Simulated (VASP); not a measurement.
# BaMnO3 (Pm-3m) in VASP: single point with PBEsol

Aim: the single point of BaMnO3 with PBEsol.

Program: VASP 6.6.1. These are calculated values, not measurements. Logs are shortened: lines on timing, memory, paths and dates and some standing lists are left out, and cuts for length are marked.

### Step 1. The cell of the first run

The structure is cubic, space group Pm-3m (No. 221). The conventional cell has a = 3.880 Å, b = 3.880 Å, c = 3.880 Å, α = 90.00°, β = 90.00°, γ = 90.00°. Within 3.6 Å of Ba (site symmetry m-3m) lie 12 O at 2.74 Å and 8 Mn at 3.36 Å. Mn (site symmetry m-3m) has 6 O at 1.94 Å within 2.6 Å. O (site symmetry 4/mmm) has 2 Mn at 1.94 Å within 2.6 Å.

### Step 2. Single point, PBEsol, collinear spin, ferromagnetic start

INCAR reads:

```
SYSTEM = BaMnO3
  PREC = Accurate
  ENCUT = 700
  EDIFF = 1E-6
  ISMEAR = 0
  SIGMA = 0.15
  LREAL = .FALSE.
  LASPH = .TRUE.
  NELM = 200
  ALGO = Normal
  ISIF = 2
  LWAVE = .FALSE.
  LCHARG = .FALSE.
  ISPIN = 2
  MAGMOM = 0 2.8 0 0 0
  LORBIT = 11
  LMAXMIX = 4
  GGA = PS
  NBANDS = 34
  GGA_COMPAT = .FALSE.
```

KPOINTS reads:

```
regular mesh
0
G
  5 5 5
  0 0 0
```

POSCAR reads:

```
BaMnO3
1.0
    3.8798625302      0.0000000000      0.0000000000
    0.0000000000      3.8798625302      0.0000000000
    0.0000000000      0.0000000000      3.8798625302
Ba Mn O
1 1 3
Direct
    0.5000000000      0.5000000000      0.5000000000
    0.0000000000      0.0000000000      0.0000000000
    0.5000000000      0.0000000000      0.0000000000
    0.0000000000      0.5000000000      0.0000000000
    0.0000000000      0.0000000000      0.5000000000
```

Potentials or basis: VASP PAW PBE potentials, release 64 (Ba_sv, Mn_sv, O).

On the command line:

```sh
$ cat potpaw_PBE.64/Ba_sv/POTCAR potpaw_PBE.64/Mn_sv/POTCAR potpaw_PBE.64/O/POTCAR > POTCAR
$ mpirun -np 1 vasp_std > vasp.out
```

OUTCAR:

```text
SYSTEM = BaMnO3
   PREC = Accurate
   ENCUT = 700
   EDIFF = 1E-6
   ISMEAR = 0
   LREAL = .FALSE.
   LASPH = .TRUE.
   NELM = 200
   ISIF = 2
   ISPIN = 2
   LORBIT = 11
   GGA = PS

 ion  position               nearest neighbor table
   1  0.500  0.500  0.500-   3 2.74   4 2.74   5 2.74   3 2.74   4 2.74   3 2.74   5 2.74   3 2.74
                             4 2.74   5 2.74   4 2.74   5 2.74   2 3.36   2 3.36   2 3.36   2 3.36
   2  0.000  0.000  0.000-   3 1.94   4 1.94   5 1.94   5 1.94   4 1.94   3 1.94   1 3.36   1 3.36
                             1 3.36   1 3.36   1 3.36   1 3.36   1 3.36   1 3.36
   3  0.500  0.000  0.000-   2 1.94   2 1.94   1 2.74   1 2.74   1 2.74   1 2.74
   4  0.000  0.500  0.000-   2 1.94   2 1.94   1 2.74   1 2.74   1 2.74   1 2.74
   5  0.000  0.000  0.500-   2 1.94   2 1.94   1 2.74   1 2.74   1 2.74   1 2.74

  LATTYP: Found a simple cubic cell.
 ALAT       =     3.8798625302

  Lattice vectors:

 A1 = (   3.8798625302,   0.0000000000,   0.0000000000)
 A2 = (   0.0000000000,   3.8798625302,   0.0000000000)
 A3 = (   0.0000000000,   0.0000000000,   3.8798625302)

Analysis of symmetry for initial positions (statically):
=====================================================================
 Subroutine PRICEL returns:
 Original cell was already a primitive cell.

 Routine SETGRP: Setting up the symmetry group for a
 simple cubic supercell.

 Subroutine GETGRP returns: Found 48 space group operations
 (whereof 48 operations were pure point group operations)
 out of a pool of 48 trial point group operations.

The static configuration has the point symmetry O_h .

Analysis of symmetry for dynamics (positions and initial velocities):
=====================================================================
 Subroutine PRICEL returns:
 Original cell was already a primitive cell.

 Routine SETGRP: Setting up the symmetry group for a
 simple cubic supercell.

 Subroutine GETGRP returns: Found 48 space group operations
 (whereof 48 operations were pure point group operations)
 out of a pool of 48 trial point group operations.

The dynamic configuration has the point symmetry O_h .

Analysis of structural, dynamic, and magnetic symmetry:
=====================================================================
 Subroutine PRICEL returns:
 Original cell was already a primitive cell.

 Routine SETGRP: Setting up the symmetry group for a
 simple cubic supercell.

 Subroutine GETGRP returns: Found 48 space group operations
 (whereof 48 operations were pure point group operations)
 out of a pool of 48 trial point group operations.

The overall configuration has the point symmetry O_h .

 Subroutine INISYM returns: Found 48 space group operations
 (whereof 48 operations are pure point group operations),
 and found     1 'primitive' translations

----------------------------------------------------------------------------------------

                                     Primitive cell

  volume of cell :      58.4049

  direct lattice vectors                    reciprocal lattice vectors
     3.879862530  0.000000000  0.000000000     0.257741091  0.000000000  0.000000000
     0.000000000  3.879862530  0.000000000     0.000000000  0.257741091  0.000000000
     0.000000000  0.000000000  3.879862530     0.000000000  0.000000000  0.257741091

  length of vectors
     3.879862530  3.879862530  3.879862530     0.257741091  0.257741091  0.257741091

  position of ions in fractional coordinates (direct lattice)
     0.500000000  0.500000000  0.500000000
     0.000000000  0.000000000  0.000000000
     0.500000000  0.000000000  0.000000000
     0.000000000  0.500000000  0.000000000
     0.000000000  0.000000000  0.500000000

  ion indices of the primitive-cell ions
   primitive index   ion index
                 1           1
                 2           2
                 3           3
                 4           4
                 5           5

----------------------------------------------------------------------------------------

 KPOINTS: regular mesh

Automatic generation of k-mesh.
 Grid dimensions read from file:
 generate k-points for:    5    5    5

 Generating k-lattice:

  Cartesian coordinates                     Fractional coordinates (reciprocal lattice)
     0.051548218  0.000000000  0.000000000     0.200000000  0.000000000  0.000000000
     0.000000000  0.051548218  0.000000000     0.000000000  0.200000000  0.000000000
     0.000000000  0.000000000  0.051548218     0.000000000  0.000000000  0.200000000

  Length of vectors
     0.051548218  0.051548218  0.051548218

  Shift w.r.t. Gamma in fractional coordinates (k-lattice)
     0.000000000  0.000000000  0.000000000

 Subroutine IBZKPT returns following result:
 ===========================================

 Found     10 irreducible k-points:

 Following reciprocal coordinates:
            Coordinates               Weight
  0.000000  0.000000  0.000000      1.000000
  0.200000  0.000000  0.000000      6.000000
  0.400000  0.000000  0.000000      6.000000
  0.200000  0.200000  0.000000     12.000000
  0.400000  0.200000  0.000000     24.000000
  0.400000  0.400000  0.000000     12.000000
  0.200000  0.200000  0.200000      8.000000
  0.400000  0.200000  0.200000     24.000000
  0.400000  0.400000  0.200000     24.000000
  0.400000  0.400000  0.400000      8.000000
   k-points           NKPTS =     10   k-points in BZ     NKDIM =     10   number of bands    NBANDS=     34
   number of dos      NEDOS =    301   number of ions     NIONS =      5
   total plane-waves  NPLWV =  46656
   dimension x,y,z NGX =    36 NGY =   36 NGZ =   36
   dimension x,y,z NGXF=    72 NGYF=   72 NGZF=   72
   ions per type =               1   1   3
   NGX,Y,Z   is equivalent  to a cutoff of  15.43, 15.43, 15.43 a.u.
   NGXF,Y,Z  is equivalent  to a cutoff of  30.85, 30.85, 30.85 a.u.
 SYSTEM =  BaMnO3
   PREC   = accura    normal or accurate (medium, high low for compatibility)
   ISTART =      0    job   : 0-new  1-cont  2-samecut
   ICHARG =      2    charge: 1-file 2-atom 10-const
   ISPIN  =      2    spin polarized calculation?
   LNONCOLLINEAR =      F non collinear calculations
   LSORBIT =      F    spin-orbit coupling
   LASPH  =      T    aspherical Exc in radial PAW
   ENCUT  =  700.0 eV  51.45 Ry    7.17 a.u.   8.37  8.37  8.37*2*pi/ulx,y,z
   NELM   =    200;   NELMIN=  2; NELMDL= -5     # of ELM steps
   EDIFF  = 0.1E-05   stopping-criterion for ELM
   LREAL  =      F    real-space projection
[... 7 lines left out ...]
   TEBEG  =    0.0;   TEEND  =   0.0 temperature during run
   PSTRESS=    0.0 pullay stress
   NELECT =      43.0000    total number of electrons
   NUPDOWN=      -1.0000    fix difference up-down
   EMIN   =  10.00;   EMAX   =-10.00  energy-range for DOS
   EFERMI =   0.00;   METHOD = LEGACY
   ISMEAR =     0;   SIGMA  =   0.15  broadening in eV -4-tet -1-fermi 0-gaus
   EFERMI_NEDOS =   21; number of points for ismear=-14 and -15
   IALGO  =     38    algorithm
   IMIX   =      4    mixing-type and parameters
     AMIX     =   0.40;   BMIX     =  1.00
     AMIX_MAG =   1.60;   BMIX_MAG =  1.00
  volume/ion in A,a.u.               =      11.68        78.83
  Fermi-wavevector in a.u.,A,eV,Ry     =   1.478250  2.793488 29.731777  2.185224
  Thomas-Fermi vector in A             =   2.592554
   LORBIT       =     11    0 simple, 1 ext, 2 COOP (PROOUT), +10 PAW based schemes
   GGA     = PS    functional components
   LHFCALC =     F    Hartree Fock is set to
   AEXX    =    0.0000 exact exchange contribution
   IVDW    =     0    specifies the selected vdW correction
   LEPSILON=     F    determine dielectric tensor
   LRPA    =     F    only Hartree local field effects (RPA)
 spin polarized calculation
 Gauss-broadening in eV      SIGMA  =   0.15
  energy-cutoff  :      700.00
  volume of cell :       58.40
 maximum number of plane-waves:      2517
 NGX is ok and might be reduce to    36
   NGX = 17   NGY = 17   NGZ = 17

 number of electron      43.0000004 magnetization       3.0002924

 Free energy of the ion-electron system (eV)
  ---------------------------------------------------
  ext. energy  EPLUGINS =         0.00000000
  ---------------------------------------------------
  free energy    TOTEN  =       -38.60415898 eV

  energy without entropy =      -38.58288505  energy(sigma->0) =      -38.59352202

 E-fermi :   4.8876     XC(G=0): -12.0278

 val. band max:        4.8803261645   @ k =   0.2000   0.2000   0.0000
 cond. band min:       4.9333609534   @ k =   0.4000   0.4000   0.4000
 fundamental gap:      0.0530347888
 Fermi energy:         4.8876429619

 spin component 1

 k-point     1 :       0.0000    0.0000    0.0000
  band No.  band energies     occupation
      1     -76.3426      1.00000
      2     -45.1435      1.00000
      3     -45.1435      1.00000
      4     -45.1435      1.00000
      5     -20.0135      1.00000
      6     -13.0086      1.00000
[... 349 lines left out ...]
     32      19.5468      0.00000
     33      19.9902      0.00000
 Fermi energy:         4.8876429619

 spin component 2

 k-point     1 :       0.0000    0.0000    0.0000
  band No.  band energies     occupation
      1     -73.3041      1.00000
      2     -42.1820      1.00000
      3     -42.1820      1.00000
      4     -42.1820      1.00000
      5     -20.0004      1.00000
      6     -12.8577      1.00000
[... 349 lines left out ...]
     32      19.8324      0.00000
     33      20.5617      0.00000
 [bands above 33 left out]

------------------------ aborting loop because EDIFF is reached ----------------------------------------

  FORCE on cell =-STRESS in cart. coord.  units (eV):
  Direction    XX          YY          ZZ          XY          YZ          ZX
  --------------------------------------------------------------------------------------
  -------------------------------------------------------------------------------------
  Total        0.7098947      0.7098947      0.7098947     -0.0000000     -0.0000000      0.0000000
  in kB       19.4740163     19.4740163     19.4740163     -0.0000000     -0.0000000      0.0000000
  external PRESSURE =      19.4740163 kB  Pullay stress =       0.0000000 kB

 VOLUME and BASIS-vectors are now :
 -----------------------------------------------------------------------------
  energy-cutoff  :      700.00
  volume of cell :       58.40
      direct lattice vectors                 reciprocal lattice vectors
     3.879862530  0.000000000  0.000000000     0.257741091  0.000000000  0.000000000
     0.000000000  3.879862530  0.000000000     0.000000000  0.257741091  0.000000000
     0.000000000  0.000000000  3.879862530     0.000000000  0.000000000  0.257741091

 POSITION                                       TOTAL-FORCE (eV/Angst)
 -----------------------------------------------------------------------------------
      1.93993      1.93993      1.93993         0.000000      0.000000      0.000000
      0.00000      0.00000      0.00000         0.000000      0.000000      0.000000
      1.93993      0.00000      0.00000         0.000000      0.000000      0.000000
      0.00000      1.93993      0.00000         0.000000      0.000000      0.000000
      0.00000      0.00000      1.93993         0.000000      0.000000      0.000000
 -----------------------------------------------------------------------------------
    total drift:                                0.000000      0.000000     -0.000000

  FREE ENERGIE OF THE ION-ELECTRON SYSTEM (eV)
  ---------------------------------------------------
  free  energy   TOTEN  =       -38.6041589798 eV

  energy  without entropy=      -38.5828850541  energy(sigma->0) =      -38.59352202

 total charge

# of ion       s       p       d       tot
------------------------------------------
    1        2.010   5.642   0.398   8.050
    2        2.180   6.087   4.441  12.708
    3        1.554   3.433   0.000   4.988
    4        1.554   3.433   0.000   4.988
    5        1.554   3.433   0.000   4.988
--------------------------------------------------
tot          8.852  22.029   4.839  35.721

 magnetization (x)

# of ion       s       p       d       tot
------------------------------------------
    1        0.001  -0.002   0.012   0.011
    2        0.008   0.007   2.570   2.585
    3        0.002   0.061   0.000   0.063
    4        0.002   0.061   0.000   0.063
    5        0.002   0.061   0.000   0.063
--------------------------------------------------
tot          0.016   0.187   2.582   2.786
```

Run time: 85 s. Hardware: 1 thread of Intel Xeon Platinum 8175M at 2.50GHz (Skylake/Cascade Lake), shared host; peak memory 0.27 GiB.

Results:

| Item | Value |
| --- | --- |
| Free energy | -38.6042 eV |
| Pressure | 1.9 GPa |
| Band gap on the k mesh | zero (filled and empty bands overlap) |
| Net moment | 3.00 μB per cell |
| Site moments | Ba +0.01; Mn +2.58; O +0.06 μB |
| Valence electrons inside the program's atomic spheres | Ba 8.05; Mn 12.71; O 4.99 |

Caveat: the PAW data sets were made with another functional, which shifts forces and pressure a little; spin-orbit coupling is left out, which moves the levels of the heavy elements; a cell with one magnetic atom can't hold antiferromagnetic order, which such compounds often take; semilocal functionals often make such compounds metallic where correlation or magnetic order opens a gap, which also shifts bond lengths.

The gap in the log of VASP goes by the Fermi energy; the results here count the filled bands.